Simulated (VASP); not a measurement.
# VOF (Cmmm) in VASP: single point with PBEsol

Aim: the single point of VOF with PBEsol.

Everything below comes from runs of VASP 6.6.1. Logs are shortened: lines on timing, memory, paths and dates and some standing lists are left out, and cuts for length are marked.

## 1. The cell of the first run

Symmetry: Cmmm, No. 65, orthorhombic system. Conventional cell: a = 6.437 Å, b = 7.030 Å, c = 3.083 Å, α = 90.00°, β = 90.00°, γ = 90.00°. Within 2.6 Å of V (site symmetry mmm) lie 2 O at 1.93 Å and 4 F at 2.07 Å. V (site symmetry mmm) has 4 O at 2.01 Å and 2 F at 2.14 Å within 2.7 Å. Within 2.6 Å of O (site symmetry 2mm) lie 3 V at 1.93 to 2.01 Å and 1 O at 2.58 Å. F (site symmetry m2m) has 3 V at 2.07 to 2.14 Å and 3 F at 2.75 to 3.08 Å and 8 O at 2.83 to 2.93 Å within 3.1 Å.

## 2. Single point, PBEsol, collinear spin

INCAR reads:

```
PREC = Accurate
ENCUT = 600
EDIFF = 1E-6
ISMEAR = 0
SIGMA = 0.1
LREAL = F
LASPH = T
NELM = 200
ALGO = Normal
ISIF = 2
LWAVE = F
LCHARG = T
ISPIN = 2
MAGMOM = 1.26 1.35 -0.08 -0.08 0.01 0.01
LORBIT = 11
NUPDOWN = 3.0
LMAXMIX = 4
GGA = PS
LVHAR = T
NBANDS = 39
GGA_COMPAT = F
KPAR = 4
```

KPOINTS reads:

```
Automatic mesh
0
Gamma
  8 8 12
```

POSCAR reads:

```
VOF
1.0
    3.2182886327     -3.5149820500      0.0000000000
    3.2182886327      3.5149820500      0.0000000000
    0.0000000000      0.0000000000      3.0831810000
V O F
2 2 2
Direct
    0.0000000000      0.0000000000      0.0000000000
    0.5000000000      0.5000000000      0.5000000000
    0.2997370000      0.2997370000      0.0000000000
    0.7002630000      0.7002630000      0.0000000000
    0.1958200000      0.8041800000      0.5000000000
    0.8041800000      0.1958200000      0.5000000000
```

Potentials or basis: VASP PAW PBE potentials, release 64 (V_sv, O, F).

On the command line:

```
> cat potpaw_PBE.64/V_sv/POTCAR potpaw_PBE.64/O/POTCAR potpaw_PBE.64/F/POTCAR > POTCAR
> mpirun -np 4 vasp_std > vasp.out
```

OUTCAR:

```text
PREC = Accurate
   ENCUT = 600
   EDIFF = 1E-6
   ISMEAR = 0
   LREAL = F
   LASPH = T
   NELM = 200
   ISIF = 2
   ISPIN = 2
   LORBIT = 11
   NUPDOWN = 3.0
   GGA = PS

 ion  position               nearest neighbor table
   1  0.000  0.000  0.000-   3 1.93   4 1.93   5 2.07   6 2.07   5 2.07   6 2.07
   2  0.500  0.500  0.500-   3 2.01   4 2.01   3 2.01   4 2.01   5 2.14   6 2.14
   3  0.300  0.300  0.000-   1 1.93   2 2.01   2 2.01
   4  0.700  0.700  0.000-   1 1.93   2 2.01   2 2.01
   5  0.196  0.804  0.500-   1 2.07   1 2.07   2 2.14
   6  0.804  0.196  0.500-   1 2.07   1 2.07   2 2.14

  LATTYP: Found a base centered orthorhombic cell.
 ALAT       =     6.4365772654
 B/A-ratio  =     1.0921898099
 C/A-ratio  =     0.4790093978

  Lattice vectors:

 A1 = (   3.2182886327,  -3.5149820500,   0.0000000000)
 A2 = (   3.2182886327,   3.5149820500,   0.0000000000)
 A3 = (   0.0000000000,   0.0000000000,   3.0831810000)

Analysis of symmetry for initial positions (statically):
=====================================================================
 Subroutine PRICEL returns:
 Original cell was already a primitive cell.

 Routine SETGRP: Setting up the symmetry group for a
 base centered orthorhombic supercell.

 Subroutine GETGRP returns: Found  8 space group operations
 (whereof  8 operations were pure point group operations)
 out of a pool of  8 trial point group operations.

The static configuration has the point symmetry D_2h.

Analysis of symmetry for dynamics (positions and initial velocities):
=====================================================================
 Subroutine PRICEL returns:
 Original cell was already a primitive cell.

 Routine SETGRP: Setting up the symmetry group for a
 base centered orthorhombic supercell.

 Subroutine GETGRP returns: Found  8 space group operations
 (whereof  8 operations were pure point group operations)
 out of a pool of  8 trial point group operations.

The dynamic configuration has the point symmetry D_2h.

Analysis of structural, dynamic, and magnetic symmetry:
=====================================================================
 Subroutine PRICEL returns:
 Original cell was already a primitive cell.

 Routine SETGRP: Setting up the symmetry group for a
 base centered orthorhombic supercell.

 Subroutine GETGRP returns: Found  8 space group operations
 (whereof  8 operations were pure point group operations)
 out of a pool of  8 trial point group operations.

The overall configuration has the point symmetry D_2h.

[... 141 lines left out ...]
 maximum number of plane-waves:      2346
 NGX is ok and might be reduce to    40
   NGX = 19   NGY = 19   NGZ = 13

 number of electron      51.9999991 magnetization       3.0000031

 Free energy of the ion-electron system (eV)
  ---------------------------------------------------
  ext. energy  EPLUGINS =         0.00000000
  ---------------------------------------------------
  free energy    TOTEN  =       -47.71961875 eV

  energy without entropy =      -47.68790199  energy(sigma->0) =      -47.70376037

 E-fermi :   5.6783     XC(G=0): -10.9790

 val. band max:        5.6757738917   @ k =   0.2500   0.0000   0.2500
 cond. band min:       5.0705422290   @ k =   0.0000   0.0000   0.2500
 fundamental gap:     -0.6052316627
 Fermi energy:         5.0704478096

 spin component 1

 k-point     1 :       0.0000    0.0000    0.0000
  band No.  band energies     occupation
      1     -60.5285      1.00000
      2     -60.3357      1.00000
      3     -34.5171      1.00000
      4     -34.5149      1.00000
      5     -34.4134      1.00000
      6     -34.4074      1.00000
[... 973 lines left out ...]
     37      13.7492      0.00000
     38      16.0491      0.00000

 [... further k-points ...]

 spin component 2

 k-point     1 :       0.0000    0.0000    0.0000
  band No.  band energies     occupation
      1     -59.2119      1.00000
      2     -58.6416      1.00000
      3     -33.3654      1.00000
      4     -33.1096      1.00000
      5     -33.0712      1.00000
      6     -32.6858      1.00000
[... 973 lines left out ...]
     37      14.1839      0.00000
     38      16.3644      0.00000

 [... further k-points ...]

 [bands above 38 left out]

------------------------ aborting loop because EDIFF is reached ----------------------------------------

  FORCE on cell =-STRESS in cart. coord.  units (eV):
  Direction    XX          YY          ZZ          XY          YZ          ZX
  --------------------------------------------------------------------------------------
  -------------------------------------------------------------------------------------
  Total       -6.7010083     -2.9303008     -9.4023505      0.0000000      0.0000000      0.0000000
  in kB     -153.9124025    -67.3047430   -215.9582997      0.0000000      0.0000000      0.0000000
  external PRESSURE =    -145.7251484 kB  Pullay stress =       0.0000000 kB

 VOLUME and BASIS-vectors are now :
 -----------------------------------------------------------------------------
  energy-cutoff  :      600.00
  volume of cell :       69.76
      direct lattice vectors                 reciprocal lattice vectors
     3.218288633 -3.514982050  0.000000000     0.155362075 -0.142248237  0.000000000
     3.218288633  3.514982050  0.000000000     0.155362075  0.142248237  0.000000000
     0.000000000  0.000000000  3.083181000     0.000000000  0.000000000  0.324340348

 POSITION                                       TOTAL-FORCE (eV/Angst)
 -----------------------------------------------------------------------------------
      0.00000      0.00000      0.00000        -0.000000      0.000000      0.000000
      3.21829      0.00000      1.54159        -0.000000      0.000000      0.000000
      1.92928      0.00000      0.00000        -0.298952      0.000000      0.000000
      4.50730      0.00000      0.00000         0.298952      0.000000      0.000000
      3.21829      2.13837      1.54159        -0.000000     -0.438893     -0.000000
      3.21829     -2.13837      1.54159        -0.000000      0.438893      0.000000
 -----------------------------------------------------------------------------------
    total drift:                                0.000000     -0.000000      0.000000

  FREE ENERGIE OF THE ION-ELECTRON SYSTEM (eV)
  ---------------------------------------------------
  free  energy   TOTEN  =       -47.7196187463 eV

  energy  without entropy=      -47.6879019892  energy(sigma->0) =      -47.70376037

 total charge

# of ion       s       p       d       tot
------------------------------------------
    1        2.191   6.202   2.948  11.341
    2        2.199   6.198   2.896  11.293
    3        1.555   3.436   0.000   4.991
    4        1.555   3.436   0.000   4.991
    5        1.726   4.351   0.000   6.077
    6        1.726   4.351   0.000   6.077
--------------------------------------------------
tot         10.951  27.974   5.844  44.769

 magnetization (x)

# of ion       s       p       d       tot
------------------------------------------
    1        0.007   0.009   1.081   1.097
    2        0.016   0.013   1.816   1.846
    3       -0.003  -0.075   0.000  -0.078
    4       -0.003  -0.075   0.000  -0.078
    5       -0.000  -0.004   0.000  -0.004
    6       -0.000  -0.004   0.000  -0.004
--------------------------------------------------
tot          0.016  -0.135   2.897   2.777
```

OSZICAR:

```text
N       E                     dE             d eps       ncg     rms          rms(c)
DAV:   1     0.681411931509E+03    0.68141E+03   -0.30407E+04 22972   0.157E+03
[... 11 lines left out ...]
DAV:  13    -0.477199951280E+02    0.51031E-03   -0.94873E-03 26073   0.559E-01    0.505E-01
DAV:  14    -0.477202320414E+02   -0.23691E-03   -0.23714E-03 25032   0.266E-01    0.482E-01
DAV:  15    -0.477196939419E+02    0.53810E-03   -0.23511E-03 26387   0.179E-01    0.158E-01
DAV:  16    -0.477196462329E+02    0.47709E-04   -0.21699E-04 25320   0.110E-01    0.191E-01
DAV:  17    -0.477196284701E+02    0.17763E-04   -0.10153E-04 26228   0.723E-02    0.889E-02
DAV:  18    -0.477196190828E+02    0.93873E-05   -0.13302E-04 27608   0.512E-02    0.309E-02
DAV:  19    -0.477196187463E+02    0.33655E-06   -0.72808E-06 23604   0.188E-02
   1 F= -.47719619E+02 E0= -.47703760E+02  d E =-.317168E-01  mag=     3.0000
```

stdout:

```text
POSCAR found type information on POSCAR V O F
 POSCAR found :  3 types and       6 ions
 scaLAPACK will be used
 -----------------------------------------------------------------------------
|                                                                             |
|                                                                             |
|     You enforced a specific xc type in the INCAR file but a different       |
|     I HOPE YOU KNOW WHAT YOU ARE DOING!                                     |
|                                                                             |
 -----------------------------------------------------------------------------

 LDA part: xc-table for (Slater+PW92), standard interpolation
 POSCAR, INCAR and KPOINTS ok, starting setup
 FFT: planning ... GRIDC
 FFT: planning ... GRID_SOFT
 FFT: planning ... GRID
 WAVECAR not read
 entering main loop
```

Wall time 5.7 min (4 MPI ranks of Intel Xeon 6975P-C (Granite Rapids), shared host); peak memory 0.73 GiB.

Results:

```yaml
Free_energy: -47.7196 eV
Pressure: -14.6 GPa
Largest_force: 0.439 eV/Å
Net_moment: 3.00 μB per cell
Site_moments: V +1.10, +1.85; O -0.08; F -0.00 μB
Valence_electrons_inside_the_program's_atomic_spheres: V 11.34, 11.29; O 4.99; F 6.08
```

Forces in eV/Å, atoms in the order of the input:
```
V    0.000  0.000  0.000
V    0.000  0.000  0.000
O   -0.299  0.000  0.000
O    0.299  0.000  0.000
F    0.000 -0.439  0.000
F    0.000  0.439  0.000
```

Stress tensor (GPa, compression positive):
```
-15.39   0.00   0.00
  0.00  -6.73   0.00
  0.00   0.00 -21.60
```

Caveat: the stress differs along the axes, from -22 to -7 GPa; the PAW data sets were made with another functional, which shifts forces and pressure a little; the total moment is fixed, so each spin has its own Fermi level and the state may be an excited one.
